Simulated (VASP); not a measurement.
Set up this calculation in VASP 6.6.1, as the native input.

```yaml
Task: single point
Functional: PBE
Potentials_or_basis: VASP PAW PBE potentials, release 64 (Rh_pv, Ge_d)
Cutoff: 520 eV
k_mesh: 2 × 3 × 2
Occupations: gaussian, width 0.1 eV
Spin: no spin polarisation
Dipole_correction: no
Further_INCAR_settings: LREAL = Auto; ALGO = Fast; EDIFF = 1e-06; NBANDS = 122
```

The structure of Ge8Rh7 (a cell with a defect) lies in POSCAR:

```
Ge8Rh7
1.0
    6.4902524500      0.0000000000      0.0000000000
    0.0000000000      5.7090183600      0.0000000000
    0.0000000000      0.0000000000      6.5102841000
Rh Ge
7 8
Direct
    0.2088479625      0.0063765778      0.1187808378
    0.8864761493      0.9966112633      0.4362367228
    0.6864472583      0.5054833980      0.3684783894
    0.2954418206      0.5079656111      0.1001819567
    0.7968443508      0.9954294489      0.8807687824
    0.7021870159      0.4944212511      0.8959490723
    0.3124903100      0.4949912265      0.6361220089
    0.5646267273      0.1930895875      0.1351062391
    0.4028928027      0.8071559258      0.3915313005
    0.0781323999      0.3390195788      0.3616376742
    0.9298103651      0.7146261831      0.1420096244
    0.5880010107      0.1891179765      0.6110644234
    0.4364215447      0.8106200941      0.8638454042
    0.0753106299      0.2744179299      0.8504189548
    0.9406686484      0.6610120623      0.6463578141
```

These files were run (other wordings do the same):

INCAR

```
SYSTEM = Ge8Rh7
PREC     = Accurate       ! precision mode
ENCUT    = 520            ! plane-wave cutoff, eV
EDIFF    = 1E-6           ! SCF threshold, eV
ISMEAR   = 0              ! smearing method
SIGMA    = 0.1            ! smearing width, eV
LREAL    = Auto         
LASPH    = .TRUE.         ! aspherical terms in the spheres
NELM     = 80             ! most SCF steps
ALGO     = Fast           ! electronic algorithm
ISIF     = 2              ! what is computed and relaxed
LWAVE    = .FALSE.        ! write WAVECAR
LCHARG   = .FALSE.        ! write CHGCAR
GGA      = PE             ! functional
NBANDS   = 122            ! bands
```

KPOINTS

```
Automatic mesh
0
G
  2 3 2
  0 0 0
```

Potentials or basis: VASP PAW PBE potentials, release 64 (Rh_pv, Ge_d).

Command:

```console
$ cat potpaw_PBE.64/Rh_pv/POTCAR potpaw_PBE.64/Ge_d/POTCAR > POTCAR
$ mpirun -np 1 vasp_std > vasp.out
```

It gave:

The pressure is 3.0 GPa and the largest force is 1.650 eV/Å. The band gap on the k mesh is none (metal or under the smearing width).

Caveat: the k mesh is coarse (spacing up to 0.48 Å⁻¹), so the values aren't converged.

Run time: 6.9 min on 1 thread of Intel(R) Xeon(R) Platinum 8488C (Sapphire Rapids), with other jobs on the host, peak memory 0.39 GiB.
